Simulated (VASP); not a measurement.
# BaAlSiH (P3m1) in VASP: a series of runs, part 2 of 2

VASP 6.6.1. Earlier steps stand in the parts before.

## (4) Single point, r2SCAN

This run uses another cell than the first one, of 21.62 Å³/atom.

POSCAR reads:

```
BaAlSiH
1.0
    4.3486275344      0.0000000000      0.0000000000
   -2.1743137672      3.7660213607      0.0000000000
    0.0000000000      0.0000000000      5.2800356899
Ba Al Si H
1 1 1 1
Direct
    0.0000000000      0.0000000000      0.0004360000
    0.6666666667      0.3333333333      0.4652480000
    0.3333333333      0.6666666667      0.5423070000
    0.6666666667      0.3333333333      0.1349100000
```

INCAR.step1 reads:

```
SYSTEM = BaAlSiH
ALGO = Normal
EDIFF = 1E-5
ENCUT = 550
GGA = PE
GGA_COMPAT = .FALSE.
ISMEAR = 0
LASPH = .TRUE.
LCHARG = .FALSE.
LREAL = .FALSE.
LWAVE = .TRUE.
NBANDS = 17
NELM = 120
PREC = Accurate
SIGMA = 0.01
```

INCAR.step2 reads:

```
SYSTEM = BaAlSiH
ALGO = Normal
EDIFF = 1E-6
ENCUT = 550
GGA_COMPAT = .FALSE.
ISIF = 2
ISMEAR = 0
ISTART = 1
LASPH = .TRUE.
LCHARG = .FALSE.
LMIXTAU = .TRUE.
LREAL = .FALSE.
LWAVE = .FALSE.
METAGGA = R2SCAN
NBANDS = 17
NELM = 120
PREC = Accurate
SIGMA = 0.01
```

KPOINTS reads:

```
k-points
0
G
  5 5 3
  0 0 0
```

On the command line:

```bash
$ cat potpaw_PBE.64/Ba_sv/POTCAR potpaw_PBE.64/Al/POTCAR potpaw_PBE.64/Si/POTCAR potpaw_PBE.64/H/POTCAR > POTCAR
$ cp INCAR.step1 INCAR
$ mpirun -np 1 vasp_std > vasp.out
$ cp INCAR.step2 INCAR
$ mpirun -np 1 vasp_std > vasp.out
```

It took 67 s on 1 thread of Intel Xeon 8259CL, shared host; peak memory 0.24 GiB.

It converged, with:

| Quantity | Value |
| --- | --- |
| Free energy | -47.4738 eV |
| Pressure | -0.8 GPa |
| Largest force | 0.123 eV/Å |
| Band gap on the k mesh | 1.32 eV (least direct gap 1.60 eV) |

Forces in eV/Å, atoms in the order of the input:
```
Ba   0.000  0.000  0.029
Al   0.000  0.000 -0.123
Si   0.000  0.000 -0.019
H    0.000  0.000  0.112
```

Stress tensor (GPa, compression positive):
```
-0.85  0.00  0.00
 0.00 -0.85  0.00
 0.00  0.00 -0.69
```

Levels at points of the mesh, in eV from the valence-band top:
```
           k point  band 6  band 7  band 8  band 9  band 10  band 11  band 12  band 13
(0.00, 0.00, 0.00)   -4.06   -0.53   -0.24   -0.24     1.85     3.64     3.64     4.68
```

Caveat: the PAW data sets were made with another functional, which shifts forces and pressure a little; spin-orbit coupling is left out, which moves the levels of the heavy elements. A k mesh can miss the band edges.

## (5) Single point, r2SCAN

This run uses another cell than the first one, of 22.26 Å³/atom.

POSCAR reads:

```
BaAlSiH
1.0
    4.3912638565      0.0000000000      0.0000000000
   -2.1956319283      3.8029454934      0.0000000000
    0.0000000000      0.0000000000      5.3318040469
Ba Al Si H
1 1 1 1
Direct
    0.0000000000      0.0000000000      0.0004360000
    0.6666666667      0.3333333333      0.4652480000
    0.3333333333      0.6666666667      0.5423070000
    0.6666666667      0.3333333333      0.1349100000
```

INCAR.step1 reads:

```
PREC = Accurate ; ENCUT = 550
ISMEAR = 0 ; SIGMA = 0.01
LREAL = F ; LASPH = T
NELM = 120 ; NBANDS = 17
GGA = PE ; ALGO = Normal
EDIFF = 1E-5 ; LWAVE = T
LCHARG = F ; GGA_COMPAT = F
```

INCAR.step2 reads:

```
PREC = Accurate ; ENCUT = 550
EDIFF = 1E-6 ; ISMEAR = 0
SIGMA = 0.01 ; LREAL = F
LASPH = T ; NELM = 120
ALGO = Normal ; ISIF = 2
LWAVE = F ; LCHARG = F
METAGGA = R2SCAN ; LMIXTAU = T
NBANDS = 17 ; ISTART = 1
GGA_COMPAT = F
```

KPOINTS reads:

```
Automatic mesh
0
Gamma
  5 5 3
```

On the command line:

```bash
$ cat potpaw_PBE.64/Ba_sv/POTCAR potpaw_PBE.64/Al/POTCAR potpaw_PBE.64/Si/POTCAR potpaw_PBE.64/H/POTCAR > POTCAR
$ cp INCAR.step1 INCAR
$ mpirun -np 1 vasp_std > vasp.out
$ cp INCAR.step2 INCAR
$ mpirun -np 1 vasp_std > vasp.out
```

Wall time 74 s (1 thread of Intel Xeon 8259CL, shared host); peak memory 0.25 GiB.

The run converged. Its results:

- Free energy: -47.4490 eV
- Pressure: -2.3 GPa
- Largest force: 0.189 eV/Å
- Band gap on the k mesh: 1.31 eV (least direct gap 1.57 eV)

Forces on the atoms (eV/Å):
```
Ba   0.000  0.000  0.027
Al   0.000  0.000 -0.189
Si   0.000  0.000 -0.014
H    0.000  0.000  0.176
```

Stress tensor (GPa, compression positive):
```
-2.47  0.00  0.00
 0.00 -2.47  0.00
 0.00  0.00 -1.92
```

Levels at points of the mesh, in eV from the valence-band top:
```
           k point  band 6  band 7  band 8  band 9  band 10  band 11  band 12  band 13
(0.00, 0.00, 0.00)   -4.04   -0.52   -0.22   -0.22     1.75     3.60     3.60     4.61
```

Caveat: the PAW data sets were made with another functional, which shifts forces and pressure a little; spin-orbit coupling is left out, which moves the levels of the heavy elements. A k mesh can miss the band edges.

## (6) Single point, r2SCAN

This run uses another cell than the first one, of 22.90 Å³/atom.

POSCAR reads:

```
BaAlSiH
1.0
    4.4330879342      0.0000000000      0.0000000000
   -2.2165439671      3.8391662018      0.0000000000
    0.0000000000      0.0000000000      5.3825861894
Ba Al Si H
1 1 1 1
Direct
    0.0000000000      0.0000000000      0.0004360000
    0.6666666667      0.3333333333      0.4652480000
    0.3333333333      0.6666666667      0.5423070000
    0.6666666667      0.3333333333      0.1349100000
```

INCAR.step1 reads:

```
SYSTEM = BaAlSiH
  PREC = Accurate
  ENCUT = 550
  ISMEAR = 0
  SIGMA = 0.01
  LREAL = .FALSE.
  LASPH = .TRUE.
  NELM = 120
  NBANDS = 17
  GGA = PE
  ALGO = Normal
  EDIFF = 1E-5
  LWAVE = .TRUE.
  LCHARG = .FALSE.
  GGA_COMPAT = .FALSE.
```

INCAR.step2 reads:

```
SYSTEM = BaAlSiH
  PREC = Accurate
  ENCUT = 550
  EDIFF = 1E-6
  ISMEAR = 0
  SIGMA = 0.01
  LREAL = .FALSE.
  LASPH = .TRUE.
  NELM = 120
  ALGO = Normal
  ISIF = 2
  LWAVE = .FALSE.
  LCHARG = .FALSE.
  METAGGA = R2SCAN
  LMIXTAU = .TRUE.
  NBANDS = 17
  ISTART = 1
  GGA_COMPAT = .FALSE.
```

KPOINTS reads:

```
Automatic mesh
0
G
  5 5 3
  0 0 0
```

Potentials or basis: VASP PAW PBE potentials, release 64 (Ba_sv, Al, Si, H).

On the command line:

```bash
$ cat potpaw_PBE.64/Ba_sv/POTCAR potpaw_PBE.64/Al/POTCAR potpaw_PBE.64/Si/POTCAR potpaw_PBE.64/H/POTCAR > POTCAR
$ cp INCAR.step1 INCAR
$ mpirun -np 1 vasp_std > vasp.out
$ cp INCAR.step2 INCAR
$ mpirun -np 1 vasp_std > vasp.out
```

It took 58 s on 1 thread of Intel Xeon 8259CL, shared host; peak memory 0.25 GiB.

It converged, with:

```
Free energy            : -47.4019 eV
Pressure               : -3.6 GPa
Largest force          : 0.247 eV/Å
Band gap on the k mesh : 1.30 eV (least direct gap 1.53 eV)
```

Forces in eV/Å, atoms in the order of the input:
```
Ba   0.000  0.000  0.024
Al   0.000  0.000 -0.247
Si   0.000  0.000 -0.011
H    0.000  0.000  0.234
```

Stress tensor (GPa, compression positive):
```
-3.87  0.00  0.00
 0.00 -3.87  0.00
 0.00  0.00 -2.96
```

Levels at points of the mesh, in eV from the valence-band top:
| k point | band 5 | band 6 | band 7 | band 8 | band 9 | band 10 | band 11 | band 12 | band 13 | band 14 |
| --- | --- | --- | --- | --- | --- | --- | --- | --- | --- | --- |
| (0.00, 0.00, 0.00) | -8.62 | -4.01 | -0.52 | -0.21 | -0.21 | 1.65 | 3.56 | 3.56 | 4.55 | 4.55 |

Caveat: the cell stands under tension; the PAW data sets were made with another functional, which shifts forces and pressure a little; spin-orbit coupling is left out, which moves the levels of the heavy elements.

## (7) Overview

```tsv
cell	gap on the mesh (eV)	pressure (GPa)	largest force (eV/Å)
a = 4.261, b = 4.261, c = 5.173 Å, angles 90.0, 90.0, 120.0°, 4 atoms	1.33	3.0	0.04
a = 4.305, b = 4.305, c = 5.227 Å, angles 90.0, 90.0, 120.0°, 4 atoms	1.32	0.9	0.06
a = 4.349, b = 4.349, c = 5.280 Å, angles 90.0, 90.0, 120.0°, 4 atoms	1.32	-0.8	0.12
a = 4.391, b = 4.391, c = 5.332 Å, angles 90.0, 90.0, 120.0°, 4 atoms	1.31	-2.3	0.19
a = 4.433, b = 4.433, c = 5.383 Å, angles 90.0, 90.0, 120.0°, 4 atoms	1.30	-3.6	0.25
```

Alike in all rows: task single point; level r2SCAN; potentials or basis VASP PAW PBE potentials, release 64 (Ba_sv, Al, Si, H); no spin polarisation; k mesh 5 × 5 × 3; cutoff (eV) 550; smearing gaussian 0.01 eV.

Caveats: the PAW data sets were made with another functional, which shifts forces and pressure a little; spin-orbit coupling is left out, which moves the levels of the heavy elements; the cell stands under tension (at least some runs).

Absolute energies hang on the potentials; compare differences alone.
